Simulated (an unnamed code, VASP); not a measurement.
**SnAs: VASP beside the unnamed code**

Aim: how closely do two programs agree when they are given the same cell, functional and k mesh? The cell is taken from a series of VASP runs on this material, whose earlier steps may have relaxed, scaled or displaced it; both programs get it as it stands.

Main program and level: unnamed code; plane waves, with VASP 6.6.1 beside it; relaxation of cell and atoms at PBEsol.

## Step 1: The structure

It takes space group Fm-3m (No. 225, cubic). Conventional cell: a = 5.681 Å, b = 5.681 Å, c = 5.681 Å, α = 90.00°, β = 90.00°, γ = 90.00°. Nearest to Sn lie 6 As at 2.84 Å. As has 6 Sn at 2.84 Å nearest. Farther neighbours are not listed.

## Step 2: unnamed code: relaxation of cell and atoms, PBEsol

The unnamed code runs on its default PAW (the set named soft_2) files.

The relaxed volume is the usual yardstick between codes: its relative difference is about their pressure difference at one cell divided by the bulk modulus.

input.yaml

```yaml
crystal:
  lattice:
    - [0.0, 2.8405, 2.8405]
    - [2.8405, 0.0, 2.8405]
    - [2.8405, 2.8405, 0.0]
  atoms:
    - { symbol: Sn, position: [0.0, 0.0, 0.0] }
    - { symbol: As, position: [0.5, 0.5, 0.5] }
hamiltonian:
  xc: pbesol
  pseudopotentials: { kind: paw }
kpoints:
  mp_grid: { grid: [12, 12, 12] }
scf:
  occupations: { method: methfessel_paxton, width: 0.15 }
relax:
  f_tol: 0.01
  max_steps: 60
  cell: { stress_tol: 0.05 }
output:
  forces: true
  stress: true
```

The run is started by

```bash
$ dft run input.yaml --threads 4 --pin off --max-ram 9216MiB --backend cpu --events-out ev --progress --plain --runs-dir out
```

Numbers of over 12 decimals in the logs are rounded to 6 here.

The program printed:

```text
Engine: dft, x86_64-unknown-linux-gnu
Pseudopotentials: kind: paw
Pseudopotential: Sn, paw, valence charge 14, recommended cutoff 420 eV (normal), Sn.paw
Pseudopotential: As, paw, valence charge 15, recommended cutoff 420 eV (normal), As.paw
Functional definition: PBEsol
  exchange = pbesol_x
  correlation = pbesol_c
Crystal: 2 atoms, lattice volume = 45.837 Å³
Basis set: ecut = 420 eV, 893 PW (Γ), exchange–correlation on 54×54×54 points (8 copies of the dense FFT grid, shifted against one another)
Bands: 19, of which v1, the nominal top of the filled ones, is band 15 counted from 1 (14 counted from 0)
Symmetry: 48 space group operations
Space group: Fm-3m (ITA 225), of the structure as read, at distance tolerance 3.6e-5 Å
k-points: 72 of 1728
Non-local potential: Sn, projectors of the file, l = 0: 2, l = 1: 2, l = 2: 2, l = 3: 2
Non-local potential: As, projectors of the file, l = 0: 2, l = 1: 2, l = 2: 3, l = 3: 1
PAW form: soft (Blöchl's): semilocal exchange-correlation on the pseudo side does not see the compensation charge
PAW frozen core: Sn, regenerated for the run's functional, and the local potential with it (the file was generated under x = pbe(κ = 0.804, μ = 0.219515), c = pbe(β = 0.066725))
PAW frozen core: As, regenerated for the run's functional, and the local potential with it (the file was generated under x = pbe(κ = 0.804, μ = 0.219515), c = pbe(β = 0.066725))
PAW one-centre angular grid: Sn, 590 points (default); XC on 64 Gauss nodes
PAW one-centre angular grid: As, 590 points (default); XC on 64 Gauss nodes
Initial density: superposition of atomic densities (neutral atoms: chi_scale 0, normalization atom), corrected by the library's trained network
Initial wavefunctions: pseudopotential atomic-orbital guess
Functional: x = pbesol(κ = 0.804, μ = 0.123457), c = pbesol(β = 0.046)
SCF iter   1: F=—  HF=-10762.987809 eV  |F-HF|=—  |Δ(HF+E_count)|=         —  Δρ=2.82e-3  dr2=4.95e-3  ethr=1.77e-3  ⟨swp⟩=5.2  Hψ=6371  notcnv=0
preconditioner: auto → none  [insulator: Δε(μ)=0.126 eV  Ē_g=18.410 eV  σ=0.150 eV  W_gap=0.64  n_scr=14 (ndim 8)  ℏωp=23.9 eV  f_vac=0.000  D(μ)=0.34/eV (n_scr^D=0)  ε∞_Penn≈2.7]
SCF iter   2: F=—  HF=-10762.984781 eV  |F-HF|=—  |Δ(HF+E_count)|=   3.03e-3  S|Δr|=    0.00e0  Δρ=1.03e-3  dr2=3.67e-4  ethr=1.71e-5  ⟨swp⟩=2.7  Hψ=2744  notcnv=0
SCF iter   3: F=—  HF=-10762.984668 eV  |F-HF|=—  |Δ(HF+E_count)|=   1.13e-4  S|Δr|=    0.00e0  Δρ=3.66e-4  dr2=6.18e-5  ethr=1.27e-6  ⟨swp⟩=2.5  Hψ=2318  notcnv=0
SCF iter   4: F=—  HF=-10762.984676 eV  |F-HF|=—  |Δ(HF+E_count)|=   8.06e-6  S|Δr|=    0.00e0  Δρ=1.39e-4  dr2=4.69e-6  ethr=2.13e-7  ⟨swp⟩=2.0  Hψ=1560  notcnv=0
SCF iter   5: F=—  HF=-10762.984678 eV  |F-HF|=—  |Δ(HF+E_count)|=   2.56e-6  S|Δr|=    0.00e0  Δρ=1.98e-5  dr2=1.22e-7  ethr=1.62e-8  ⟨swp⟩=2.0  Hψ=1943  notcnv=0
SCF iter   6: F=-10762.984678 eV  HF=-10762.984678 eV  |F-HF|=2.75e-9  |Δ(HF+E_count)|=   5.10e-8  S|Δr|=    0.00e0  Δρ=3.62e-6  dr2=3.67e-9  ethr=3.45e-10  ⟨swp⟩=4.1  Hψ=4307  notcnv=0
SCF 1 converged in 6 iterations: F = -10762.984678 eV  dr2 = 3.67e-9
  greatest PAW one-centre occupation: 0.999 electrons in one spin orbital (limit 2), on the As atom at site 1 (counted from 0), in its partial waves of l = 2
relax step   1: F+E_penalty+E_count = -10762.98467823 eV  Δ(F+E_penalty+E_count) = +0.000e0 eV  max|allowed force component| = 1.315e-30 eV/Å  Δτ_max = 0.0000 Å  P = +1.234 GPa  Ω = 45.837 Å³  (6 SCF iters, dr2 threshold 1.00e-7 eV, accepted)
[...]
relax step   2: F+E_penalty+E_count = -10762.98443546 eV  Δ(F+E_penalty+E_count) = +2.428e-4 eV  max|allowed force component| = 1.150e-30 eV/Å  Δτ_max = 0.0000 Å  P = -1.129 GPa  Ω = 47.339 Å³  energy of the carried Pulay correction = -3.778e-4 eV  (4 SCF iters, dr2 threshold 2.00e-7 eV, accepted)
[...]
relax step   3: F+E_penalty+E_count = -10762.98731338 eV  Δ(F+E_penalty+E_count) = -2.878e-3 eV  max|allowed force component| = 1.578e-30 eV/Å  Δτ_max = 0.0000 Å  P = -0.037 GPa  Ω = 46.609 Å³  energy of the carried Pulay correction = -1.957e-4 eV  (4 SCF iters, dr2 threshold 2.00e-7 eV, accepted)
[...]
relax step   4: F+E_penalty+E_count = -10762.98749888 eV  Δ(F+E_penalty+E_count) = -1.855e-4 eV  max|allowed force component| = 1.972e-30 eV/Å  Δτ_max = 0.0000 Å  P = -0.038 GPa  Ω = 46.609 Å³  stress off target by 3.83e-2 GPa  SCF on the basis re-selected at this cell (its energy is not comparable with the rows above)  (5 SCF iters)
basis re-selected at this cell: Δ(F+E_penalty+E_count) = -1.855e-4 eV, ΔP = -0.001 GPa vs the last step (what re-selecting the basis moved, of the pressure what is left beyond the Pulay correction that the steps carried, after the strain that the cell walked since its last selection, with what the two solves' SCF thresholds leave and, on support functions, any second-order correction that the steps lacked; it is no measure of the basis error at this ecutwfc). The dense FFT grid was sized anew with the basis: this SCF ran on 30×30×30 points, the steps before it on 27×27×27, so part of this shift can come from that change (see relax.cell in the input reference). [rest of the remark cut]
SCF converged after 5 iterations
Stability not checked: this state was not tested for a lower state beside it, because cold or Methfessel-Paxton smearing, or corrected tetrahedra, fill the levels in a way that the test cannot read (fill_not_monotonic; see scf.lower_state_search)
Free energy (F): -10762.987499 eV
Harris-Foulkes:  -10762.987499 eV  (|F-HF|=3.64e-12)
Internal energy: -10762.988074 eV  (E = F + TS)
E sigma→0 (E₀):  -10762.987643 eV
Entropy (-TS):   0.000575 eV (0.288 meV/atom)
Fermi energy:    11.075372 eV
--- Per-component energies (eV) ---
  E_band       = -298.911446
  E_kinetic    = 290.530982
  E_local      = -2469.593853  (includes V_loc(G=0)·N_el)
  E_nonlocal   = -698.790503
  E_hartree    = 1439.584701
  E_xc         = -458.410977
  E_vxc        = -176.785579  (∫ρ·V_xc dr)
  E_paw        = -5858.036127  (= ΣΔE_a)
  E_vpaw       = -123.441952  (= ΣTr[D̂ρ^β])
  E_aug_tail   = 0.000009  (compensation charges beyond the density's cutoff)
  E_ewald      = -3009.523574
  E_core_change = 1.251268  (= ΣΔE_core)
  E_smearing   = 0.000575  (= −TS)
  E_closure    = 0.000000  (closes the sum)
  Σ components = -10762.987499   (vs F -10762.987499, Δ=0.00e0)
--- Forces (eV/Å), atoms counted from 1 ---
  atom   1  Sn    -0.00000000     0.00000000     0.00000000
  atom   2  As     0.00000000    -0.00000000     0.00000000
  max |Σ_I F_I| component: 1.58e-30 eV/Å
--- Stress (GPa, compression-positive) ---
       -0.038334      -0.000000      -0.000000
       -0.000000      -0.038334      -0.000000
       -0.000000      -0.000000      -0.038334
  P = ⅓ Tr σ = -0.0383 GPa (-0.383 kbar)
--- Relaxed structure (3 steps of the walk, 3 accepted, 1 SCFs on fresh bases) ---
  F+E_penalty+E_count = -10762.98749888 eV   max|allowed force component| = 1.972e-30 eV/Å   (the final SCF, on the basis selected at the relaxed cell)
  cell:  # Å, volume = 46.6089 Å³
    - [0, 2.856360, 2.856360]
    - [2.856360, 0, 2.856360]
    - [2.856360, 2.856360, 0]
  atoms:
    - { symbol: Sn, position: [0, 0, 0] }
    - { symbol: As, position: [0.5, 0.5, 0.5] }
```

The job ended after 1.7 s (4 threads of Intel Xeon 6975P-C (Granite Rapids), shared host; peak memory 0.47 GiB; 5.6 s of CPU time).

## Step 3: VASP: relaxation of cell and atoms, PBEsol

The same cell, functional, mesh and smearing now go to VASP, with its own data sets and cutoff.

Lines of VASP's logs that name or quote its potential files are left out.

INCAR

```
SYSTEM = SnAs
PREC = Accurate
ENCUT = 450
EDIFF = 1E-07
NELM = 100
ISMEAR = 1
SIGMA = 0.15
LREAL = .FALSE.
ALGO = Normal
GGA = PS
NBANDS = 15
LORBIT = 11
LWAVE = .FALSE.
LCHARG = .FALSE.
KPAR = 2
IBRION = 2
NSW = 50
ISIF = 3
EDIFFG = -0.002
```

POSCAR

```
SnAs
1.0
    0.0000000000      2.8405000000      2.8405000000
    2.8405000000      0.0000000000      2.8405000000
    2.8405000000      2.8405000000      0.0000000000
Sn As
1 1
Direct
    0.0000000000      0.0000000000      0.0000000000
    0.5000000000      0.5000000000      0.5000000000
```

KPOINTS

```
Automatic mesh
0
Gamma
12 12 12
0 0 0
```

Potentials, in the order of the species: Sn_d and As (PBE family, release 64).

The run is started by

```bash
$ mpirun -np 2 vasp_std
```

The program printed:

```text
[banner, memory and clock lines left out]
running    2 mpi-ranks, on    1 nodes
 distrk:  each k-point on    1 cores,    2 groups
 distr:  one band on    1 cores,    1 groups

 POSCAR found type information on POSCAR SnAs
 POSCAR found :  2 types and       2 ions
|                                                                             |
|               ----> ADVICE to this user running VASP <----                  |
|                                                                             |
|     You enforced a specific xc type in the INCAR file but a different       |
|     [... a line on the potential file left out ...]
|     I HOPE YOU KNOW WHAT YOU ARE DOING!                                     |
|                                                                             |

 LDA part: xc-table for (Slater+PW92), standard interpolation
 POSCAR, INCAR and KPOINTS ok, starting setup
 FFT: planning ... GRIDC
 FFT: planning ... GRID_SOFT
 FFT: planning ... GRID
 WAVECAR not read
 entering main loop
       N       E                     dE             d eps       ncg     rms          rms(c)
DAV:   1     0.108345137794E+03    0.10835E+03   -0.85708E+03  2223   0.144E+03
DAV:   2    -0.141115087685E+01   -0.10976E+03   -0.10686E+03  2321   0.347E+02
DAV:   3    -0.948870548348E+01   -0.80776E+01   -0.80414E+01  2783   0.835E+01
DAV:   4    -0.965525672471E+01   -0.16655E+00   -0.16652E+00  2482   0.131E+01
DAV:   5    -0.966100527760E+01   -0.57486E-02   -0.57485E-02  3170   0.228E+00    0.283E+00
DAV:   6    -0.955782768359E+01    0.10318E+00   -0.18895E-01  3249   0.490E+00    0.167E+00
DAV:   7    -0.954799014417E+01    0.98375E-02   -0.48121E-02  2914   0.185E+00    0.535E-01
DAV:   8    -0.954690864285E+01    0.10815E-02   -0.41436E-03  2713   0.740E-01    0.669E-02
DAV:   9    -0.954690313816E+01    0.55047E-05   -0.31450E-04  2892   0.215E-01    0.580E-02
DAV:  10    -0.954690273632E+01    0.40185E-06   -0.24029E-05  2524   0.360E-02    0.342E-02
DAV:  11    -0.954690047728E+01    0.22590E-05   -0.82173E-06  3307   0.290E-02    0.544E-03
DAV:  12    -0.954690013823E+01    0.33905E-06   -0.95927E-07  2762   0.104E-02    0.312E-03
DAV:  13    -0.954690011655E+01    0.21676E-07   -0.18425E-08  1647   0.133E-03
   1 F= -.95469001E+01 E0= -.95470826E+01  d E =-.954690E+01
 curvature:   0.00 expect dE= 0.000E+00 dE for cont linesearch  0.000E+00
 trial: gam= 0.00000 g(F)=  0.000E+00 g(S)=  0.111E-01 ort = 0.000E+00 (trialstep = 0.100E+01)
 search vector abs. value=  0.111E-01
 bond charge predicted
       N       E                     dE             d eps       ncg     rms          rms(c)
DAV:   1    -0.967166903840E+01   -0.12477E+00   -0.26990E+00  2706   0.289E+01    0.190E+00
DAV:   2    -0.957500615492E+01    0.96663E-01   -0.15463E-01  2678   0.706E+00    0.866E-01
DAV:   3    -0.955023766906E+01    0.24768E-01   -0.70952E-02  2747   0.442E+00    0.117E-01
DAV:   4    -0.954964643907E+01    0.59123E-03   -0.28051E-03  2531   0.610E-01    0.582E-02
DAV:   5    -0.954936794592E+01    0.27849E-03   -0.18604E-04  3351   0.131E-01    0.188E-02
DAV:   6    -0.954934888191E+01    0.19064E-04   -0.54873E-05  2839   0.127E-01    0.615E-03
DAV:   7    -0.954934803709E+01    0.84482E-06   -0.29420E-06  2758   0.182E-02    0.257E-03
DAV:   8    -0.954934806535E+01   -0.28263E-07   -0.27355E-07  2327   0.549E-03
   2 F= -.95493481E+01 E0= -.95495268E+01  d E =-.244795E-02
 trial-energy change:   -0.002448  1 .order   -0.002576   -0.011128    0.005976
 step:   0.6403(harm=  0.6506)  dis= 0.00000  next Energy=    -9.550429 (dE=-0.353E-02)
 bond charge predicted
       N       E                     dE             d eps       ncg     rms          rms(c)
DAV:   1    -0.956639928407E+01   -0.17051E-01   -0.33666E-01  2713   0.972E+00    0.691E-01
DAV:   2    -0.955367854730E+01    0.12721E-01   -0.20632E-02  2685   0.265E+00    0.311E-01
DAV:   3    -0.955054422508E+01    0.31343E-02   -0.85817E-03  2738   0.157E+00    0.442E-02
DAV:   4    -0.955047479495E+01    0.69430E-04   -0.33845E-04  2356   0.202E-01    0.221E-02
DAV:   5    -0.955044548421E+01    0.29311E-04   -0.24210E-05  3254   0.466E-02    0.498E-03
DAV:   6    -0.955044500953E+01    0.47468E-06   -0.30917E-06  2755   0.283E-02    0.229E-03
DAV:   7    -0.955044511321E+01   -0.10367E-06   -0.27532E-07  2384   0.471E-03    0.757E-04
DAV:   8    -0.955044490930E+01    0.20390E-06   -0.23988E-08  1262   0.132E-03    0.280E-04
DAV:   9    -0.955044486191E+01    0.47392E-07   -0.58468E-09  1199   0.603E-04
   3 F= -.95504449E+01 E0= -.95506363E+01  d E =-.354475E-02
 curvature:  -0.33 expect dE=-0.865E-08 dE for cont linesearch -0.865E-08
 trial: gam= 0.00000 g(F)=  0.602E-61 g(S)=  0.266E-07 ort =-0.172E-04 (trialstep = 0.928E+00)
 search vector abs. value=  0.267E-07
 reached required accuracy - stopping structural energy minimisation
```

Hardware: 2 MPI ranks of AMD EPYC 7R43 (Zen 3), shared host.

OUTCAR, selected parts (step 3):

```text
ion  position               nearest neighbor table
   1  0.000  0.000  0.000-   2 2.84   2 2.84   2 2.84   2 2.84   2 2.84   2 2.84
   2  0.500  0.500  0.500-   1 2.84   1 2.84   1 2.84   1 2.84   1 2.84   1 2.84

  LATTYP: Found a face centered cubic cell.
 ALAT       =     5.6810000000

 Subroutine GETGRP returns: Found 48 space group operations
 (whereof 48 operations were pure point group operations)

The static configuration has the point symmetry O_h .

 Found     72 irreducible k-points:

   k-points           NKPTS =     72   k-points in BZ     NKDIM =     72   number of bands    NBANDS=     15

   dimension x,y,z NGX =    28 NGY =   28 NGZ =   28
   dimension x,y,z NGXF=    56 NGYF=   56 NGZF=   56

   ENCUT  =  450.0 eV  33.07 Ry    5.75 a.u.   6.95  6.95  6.95*2*pi/ulx,y,z

   NELECT =      19.0000    total number of electrons

 k-points in reciprocal lattice and weights: Automatic mesh
   0.00000000  0.00000000  0.00000000       0.001
   0.08333333  0.00000000  0.00000000       0.005
   0.16666667  0.00000000  0.00000000       0.005
   0.25000000  0.00000000  0.00000000       0.005
   0.33333333  0.00000000  0.00000000       0.005
   0.41666667  0.00000000  0.00000000       0.005
   0.50000000  0.00000000  0.00000000       0.002
   0.08333333  0.08333333  0.00000000       0.003
   0.16666667  0.08333333  0.00000000       0.014
[...]
-0.33333333  0.50000000  0.16666667       0.007
  -0.25000000  0.50000000  0.25000000       0.003

 average (electrostatic) potential at core
       1 -99.9064       2 -47.4371

 E-fermi :   7.0075

 k-point     1 :       0.0000    0.0000    0.0000
  band No.  band energies     occupation
    ...
      6      -6.2572      2.00000
      7       4.3159      2.00000
      8       5.8738      2.00000
      9       5.8738      2.00000
     10       5.8738      2.00000
     11      12.4491      0.00000
     12      12.4491      0.00000
     13      12.4491      0.00000
     14      12.9626      0.00000
     15      12.9626      0.00000

 k-point     2 :       0.0833    0.0000    0.0000
  band No.  band energies     occupation
    ...
      6      -6.1734      2.00000
      7       3.5859      2.00000
      8       5.8824      2.00000
      9       5.8824      2.00000
     10       6.4397      2.00000
     11      11.8879      0.00000
     12      11.9007      0.00000
     13      11.9007      0.00000
     14      12.9813      0.00000
     15      13.1797      0.00000

 k-point     3 :       0.1667    0.0000    0.0000
  band No.  band energies     occupation
    ...
      5     -14.4789      2.00000
      6      -5.9248      2.00000
      7       2.3452      2.00000
      8       5.9166      2.00000
      9       5.9166      2.00000
     10       7.1672     -0.06119
     11      10.9182      0.00000
     12      10.9182      0.00000
     13      11.0748      0.00000
     14      13.0216      0.00000
    ...

  Total       -0.0006064     -0.0006064     -0.0006064      0.0000000      0.0000000      0.0000000
  in kB       -0.0208154     -0.0208154     -0.0208154      0.0000000      0.0000000      0.0000000
  external PRESSURE =      -0.0208154 kB  Pullay stress =       0.0000000 kB

  energy-cutoff  :      450.00
  volume of cell :       46.67
      direct lattice vectors                 reciprocal lattice vectors
     0.000000000  2.857702919  2.857702919    -0.174965703  0.174965703  0.174965703
     2.857702919  0.000000000  2.857702919     0.174965703 -0.174965703  0.174965703
     2.857702919  2.857702919 -0.000000000     0.174965703  0.174965703 -0.174965703

 POSITION                                       TOTAL-FORCE (eV/Angst)
 -----------------------------------------------------------------------------------
      0.00000      0.00000      0.00000         0.000000      0.000000      0.000000
      2.85770      2.85770      2.85770        -0.000000     -0.000000     -0.000000
 -----------------------------------------------------------------------------------
    total drift:                               -0.000000      0.000000      0.000000

  FREE ENERGIE OF THE ION-ELECTRON SYSTEM (eV)
  ---------------------------------------------------
  free  energy   TOTEN  =        -9.5504448619 eV

  energy  without entropy=       -9.5510192997  energy(sigma->0) =       -9.55063634

 reached required accuracy - stopping structural energy minimisation

 total charge
# of ion       s       p       d       tot
------------------------------------------
    1        1.224   0.948  10.017  12.189
    2        1.267   1.442   0.034   2.743
--------------------------------------------------
tot          2.492   2.390  10.050  14.932

[... 3 further parts left out ...]
```

## Step 4: Side by side

Known differences besides the potentials themselves: both relaxations stop at a tolerance, which leaves soft axes loose, and VASP keeps its plane-wave basis; the data sets hold 29 valence electrons in the unnamed code (default PAW (the set named soft_2) files) and 19 in VASP; the cutoff is 420 eV in the unnamed code and 450 eV in VASP; the unnamed code makes its cores anew for this functional, VASP keeps those of its PBE data sets; VASP leaves aspherical gradient terms in its spheres out (LASPH is not set), the unnamed code keeps them; the unnamed code adds a Pulay correction to the stress that steers its cell, VASP none. Total energies have different zeros and are not compared.

The two programs side by side:

| quantity | unnamed code | VASP | difference |
| --- | --- | --- | --- |
| volume (Å³) | 46.61 | 46.67 | -0.14 % |
| edge a after relaxation, in the typed setting (Å) | 4.040 | 4.041 | -0.05 % |

The walks stopped with -0.04 GPa left in the unnamed code and 0.00 GPa in VASP; each walk ends within a tolerance, so the volume difference is uncertain by about these residues over the bulk modulus, most in soft cells.

## Step 5: Summary of results

| Property | Result |
| --- | --- |
| difference in volume (relaxation of cell and atoms, PBEsol) | -0.14 % |

In words: The difference in volume is -0.14 % (relaxation of cell and atoms, PBEsol), within the 1.2 % picked in this series as the mark of a large difference, as far as the stopping tolerances let one tell. How closely two codes agree says nothing of how well the functional describes the real material.

[Lines on the potential files, build, host, timing and source positions are cut from VASP's logs without a mark.]

[Logs are printed without paths, hosts, clocks, repeated set-up lines and the standing remarks that a program may print on its own settings, such as how far it seeks lower states.]

[Hosts, paths, dates, database ids (printed as entryN), source tags and the programs' standing remarks are cut or masked in the printed files.]
